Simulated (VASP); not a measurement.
Here is a VASP 6.6.1 calculation.

INCAR

```
SYSTEM = Mg2Ge
PREC = Accurate
ENCUT = 600
EDIFF = 1E-6
ISMEAR = 0
SIGMA = 0.01
LREAL = .FALSE.
LASPH = .TRUE.
NELM = 120
ALGO = Normal
ISIF = 2
LWAVE = .FALSE.
LCHARG = .FALSE.
GGA = PE
NBANDS = 16
GGA_COMPAT = .FALSE.
```

The input KPOINTS:

```
regular mesh
0
G
  8 8 8
  0 0 0
```

Contents of POSCAR:

```
Mg2Ge
1.0
   -0.0321095923      3.1949044290      3.1949044290
    3.1949044290     -0.0321095923      3.1949044290
    3.1949044290      3.1949044290     -0.0321095923
Mg Ge
2 1
Direct
    0.2504273803      0.2504273803      0.2504273803
    0.7495726197      0.7495726197      0.7495726197
    0.0000000000      0.0000000000      0.0000000000
```

Potentials or basis: VASP PAW PBE potentials, release 64 (Mg, Ge_d).

Run with:

```sh
$ cat potpaw_PBE.64/Mg/POTCAR potpaw_PBE.64/Ge_d/POTCAR > POTCAR
$ mpirun -np 1 vasp_std > vasp.out
```

(1) Predict the band gap on the k mesh.

(2) What does it give for the pressure?

## Answers

(1) 0.10 eV (least direct gap 0.88 eV).

(2) -0.2 GPa.

Caveat: the cell differs from its parent crystal (strain trig of -0.005, then relaxed in part).

Cost: the PBE single point behind this (3 atoms in its input) took 63 s (wall time) on one MPI rank of Intel Xeon Platinum 8259CL (Skylake/Cascade Lake). The host was shared, so the time is rough.
